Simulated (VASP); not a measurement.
# LiGa (Fd-3m) in VASP: notebook

Runs on LiGa. Level: PBE+D4. Tasks: single point.

Everything below comes from runs of VASP 6.6.1. Logs are shortened: lines on timing, memory, paths and dates and some standing lists are left out, and cuts for length are marked.

### 1 The crystal as given

The structure is cubic, space group Fd-3m (No. 227). Conventional cell: a = 6.169 Å, b = 6.169 Å, c = 6.169 Å, α = 90.00°, β = 90.00°, γ = 90.00°. Around Li (site symmetry -43m) lie 4 Li at 2.67 Å and 4 Ga at 2.67 Å. Ga (site symmetry -43m) is surrounded by 4 Li at 2.67 Å and 4 Ga at 2.67 Å.

### 2 Single point, PBE+D4

Input file INCAR:

```
PREC     = Accurate       # precision mode
ENCUT    = 520            # plane-wave cutoff, eV
EDIFF    = 1E-7           # SCF threshold, eV
ISMEAR   = -1             # smearing method
SIGMA    = 0.1            # smearing width, eV
LREAL    = F              # projectors in reciprocal space
LASPH    = T              # aspherical terms in the spheres
NELM     = 100            # most SCF steps
ALGO     = Normal         # electronic algorithm
ISIF     = 2              # what is computed and relaxed
LWAVE    = F              # write WAVECAR
LCHARG   = T              # write CHGCAR
GGA      = PE             # functional
IVDW     = 13             # dispersion correction
LELF     = T              # ELF
LVHAR    = T            
NBANDS   = 24             # bands
```

Input file KPOINTS:

```
regular mesh
0
Gamma
  6 6 6
```

Input file POSCAR:

```
LiGa
1.0
    0.0000000000      3.0845000000      3.0845000000
    3.0845000000      0.0000000000      3.0845000000
    3.0845000000      3.0845000000      0.0000000000
Li Ga
2 2
Direct
    0.5000000000      0.5000000000      0.5000000000
    0.7500000000      0.7500000000      0.7500000000
    0.0000000000      0.0000000000      0.0000000000
    0.2500000000      0.2500000000      0.2500000000
```

Potentials or basis: VASP PAW PBE potentials, release 64 (Li_sv, Ga_d).

Launch:

```
$ cat potpaw_PBE.64/Li_sv/POTCAR potpaw_PBE.64/Ga_d/POTCAR > POTCAR
$ mpirun -np 1 vasp_std > vasp.out
```

OUTCAR:

```text
PREC = Accurate
   ENCUT = 520
   EDIFF = 1E-7
   ISMEAR = -1
   LREAL = F
   LASPH = T
   NELM = 100
   ISIF = 2
   GGA = PE
   IVDW = 13

 ion  position               nearest neighbor table
   1  0.500  0.500  0.500-   4 2.67   4 2.67   4 2.67   4 2.67
   2  0.750  0.750  0.750-   3 2.67   3 2.67   3 2.67   3 2.67
   3  0.000  0.000  0.000-   2 2.67   2 2.67   2 2.67   4 2.67   4 2.67   4 2.67   4 2.67   2 2.67

   4  0.250  0.250  0.250-   3 2.67   3 2.67   3 2.67   1 2.67   1 2.67   1 2.67   3 2.67   1 2.67

  LATTYP: Found a face centered cubic cell.
 ALAT       =     6.1690000000

  Lattice vectors:

 A1 = (   0.0000000000,   3.0845000000,   3.0845000000)
 A2 = (   3.0845000000,   0.0000000000,   3.0845000000)
 A3 = (   3.0845000000,   3.0845000000,   0.0000000000)

Analysis of symmetry for initial positions (statically):
=====================================================================
 Subroutine PRICEL returns:
 Original cell was already a primitive cell.

 Routine SETGRP: Setting up the symmetry group for a
 face centered cubic supercell.

 Subroutine GETGRP returns: Found 48 space group operations
 (whereof 24 operations were pure point group operations)
 out of a pool of 48 trial point group operations.

The static configuration has the point symmetry T_d .
 The point group associated with its full space group is O_h .

Analysis of symmetry for dynamics (positions and initial velocities):
=====================================================================
 Subroutine PRICEL returns:
 Original cell was already a primitive cell.

 Routine SETGRP: Setting up the symmetry group for a
 face centered cubic supercell.

 Subroutine GETGRP returns: Found 48 space group operations
 (whereof 24 operations were pure point group operations)
 out of a pool of 48 trial point group operations.

The dynamic configuration has the point symmetry T_d .
 The point group associated with its full space group is O_h .

 Subroutine INISYM returns: Found 48 space group operations
 (whereof 24 operations are pure point group operations),
 and found     1 'primitive' translations

----------------------------------------------------------------------------------------

                                     Primitive cell

  volume of cell :      58.6927

  direct lattice vectors                    reciprocal lattice vectors
[... 80 lines left out ...]
   ENCUT  =  520.0 eV  38.22 Ry    6.18 a.u.   8.11  8.11  8.11*2*pi/ulx,y,z
   NELM   =    100;   NELMIN=  2; NELMDL= -5     # of ELM steps
   EDIFF  = 0.1E-06   stopping-criterion for ELM
   LREAL  =      F    real-space projection
   EDIFFG = 0.1E-05   stopping-criterion for IOM
   NSW    =      0    number of steps for IOM
   IBRION =     -1    ionic relax: 0-MD 1-quasi-New 2-CG
   NFREE  =      0    steps in history (QN), initial steepest desc. (CG)
   ISIF   =      2    stress and relaxation
   ISYM   =      2    0-nonsym 1-usesym 2-fastsym
   POTIM  = 0.5000    time-step for ionic-motion
   TEBEG  =    0.0;   TEEND  =   0.0 temperature during run
   PSTRESS=    0.0 pullay stress
   NELECT =      32.0000    total number of electrons
   NUPDOWN=      -1.0000    fix difference up-down
   EMIN   =  10.00;   EMAX   =-10.00  energy-range for DOS
   EFERMI =   0.00;   METHOD = LEGACY
   ISMEAR =    -1;   SIGMA  =   0.10  broadening in eV -4-tet -1-fermi 0-gaus
   EFERMI_NEDOS =   21; number of points for ismear=-14 and -15
   IALGO  =     38    algorithm
   IMIX   =      4    mixing-type and parameters
     AMIX     =   0.40;   BMIX     =  1.00
     AMIX_MAG =   1.60;   BMIX_MAG =  1.00
  volume/ion in A,a.u.               =      14.67        99.02
  Fermi-wavevector in a.u.,A,eV,Ry     =   1.337406  2.527332 24.336139  1.788656
  Thomas-Fermi vector in A             =   2.465957
   LORBIT       =      0    0 simple, 1 ext, 2 COOP (PROOUT), +10 PAW based schemes
   GGA     = PE    functional components
   LHFCALC =     F    Hartree Fock is set to
   AEXX    =    0.0000 exact exchange contribution
   IVDW    =    13    specifies the selected vdW correction
   LEPSILON=     F    determine dielectric tensor
   LRPA    =     F    only Hartree local field effects (RPA)
 non-spin polarized calculation
  energy-cutoff  :      520.00
  volume of cell :       58.69
 maximum number of plane-waves:      1596
   NGX = 17   NGY = 17   NGZ = 17

 number of electron      31.9999980 magnetization

 Free energy of the ion-electron system (eV)
  ---------------------------------------------------
  ext. energy  EPLUGINS =         0.00000000
  ---------------------------------------------------
  free energy    TOTEN  =       -10.87527517 eV

  energy without entropy =      -10.84513763  energy(sigma->0) =      -10.86020640

 E-fermi :   5.4406     XC(G=0): -10.1693

 val. band max:        5.3137563189   @ k =  -0.1667   0.1667   0.0000
 cond. band min:       5.5150450100   @ k =   0.5000   0.0000   0.0000
 fundamental gap:      0.2012886911
 Fermi energy:         5.4405558781

 k-point     1 :       0.0000    0.0000    0.0000
  band No.  band energies     occupation
      1     -41.8371      2.00000
      2     -41.7840      2.00000
      3     -10.0699      2.00000
      4     -10.0699      2.00000
      5     -10.0699      2.00000
      6     -10.0470      2.00000
[... 421 lines left out ...]
     23      14.7353      0.00000
     24      14.7353      0.00000

------------------------ aborting loop because EDIFF is reached ----------------------------------------

  DFT-D4 for vdW energy calculation

  Edisp (eV):   -0.90373

  FORCE on cell =-STRESS in cart. coord.  units (eV):
  Direction    XX          YY          ZZ          XY          YZ          ZX
  --------------------------------------------------------------------------------------
  -------------------------------------------------------------------------------------
  Total      -0.31097    -0.31097    -0.31097    -0.00000     0.00000    -0.00000
  in kB      -8.48884    -8.48884    -8.48884    -0.00000     0.00000    -0.00000
  external pressure =       -8.49 kB  Pullay stress =        0.00 kB

 VOLUME and BASIS-vectors are now :
 -----------------------------------------------------------------------------
  energy-cutoff  :      520.00
  volume of cell :       58.69
      direct lattice vectors                 reciprocal lattice vectors
     0.000000000  3.084500000  3.084500000    -0.162100827  0.162100827  0.162100827
     3.084500000  0.000000000  3.084500000     0.162100827 -0.162100827  0.162100827
     3.084500000  3.084500000  0.000000000     0.162100827  0.162100827 -0.162100827

 POSITION                                       TOTAL-FORCE (eV/Angst)
 -----------------------------------------------------------------------------------
      3.08450      3.08450      3.08450         0.000000      0.000000      0.000000
      4.62675      4.62675      4.62675         0.000000     -0.000000     -0.000000
      0.00000      0.00000      0.00000        -0.000000      0.000000     -0.000000
      1.54225      1.54225      1.54225         0.000000     -0.000000      0.000000
 -----------------------------------------------------------------------------------
    total drift:                               -0.000000      0.000000      0.000000

  FREE ENERGIE OF THE ION-ELECTRON SYSTEM (eV)
  ---------------------------------------------------
  free  energy   TOTEN  =       -11.7790071837 eV

  energy  without entropy=      -11.7488696416  energy(sigma->0) =      -11.76393841
```

It took 20 s on 1 thread of Intel Xeon Platinum 8375C at 2.90GHz (Ice Lake), shared host; peak memory 0.17 GiB.

What came out:

```
Free energy                : -11.7790 eV
Band gap on the k mesh     : none (metal or under the smearing width)
Dispersion energy per atom : -0.226 eV
```

Levels at points of the mesh, in eV from the Fermi level:
```tsv
k point	band 13	band 14	band 15	band 16	band 17	band 18	band 19	band 20
(0.00, 0.00, 0.00)	-10.42	0.59	0.59	0.59	0.76	1.12	1.12	1.12
(0.50, 0.00, 0.00)	-8.74	-6.25	-0.93	-0.93	0.07	1.00	1.00	5.11
(0.50, 0.50, 0.00)	-7.17	-7.17	-3.21	-3.21	0.11	0.11	7.64	7.64
```

Caveat: the cutoff is under 1.25 times the usual one of these potentials, so pressure, stress and relaxed cells hold a basis-set (Pulay) error; pairwise dispersion overbinds metals, which lowers pressure and volume.

[end of part 1 of 2]
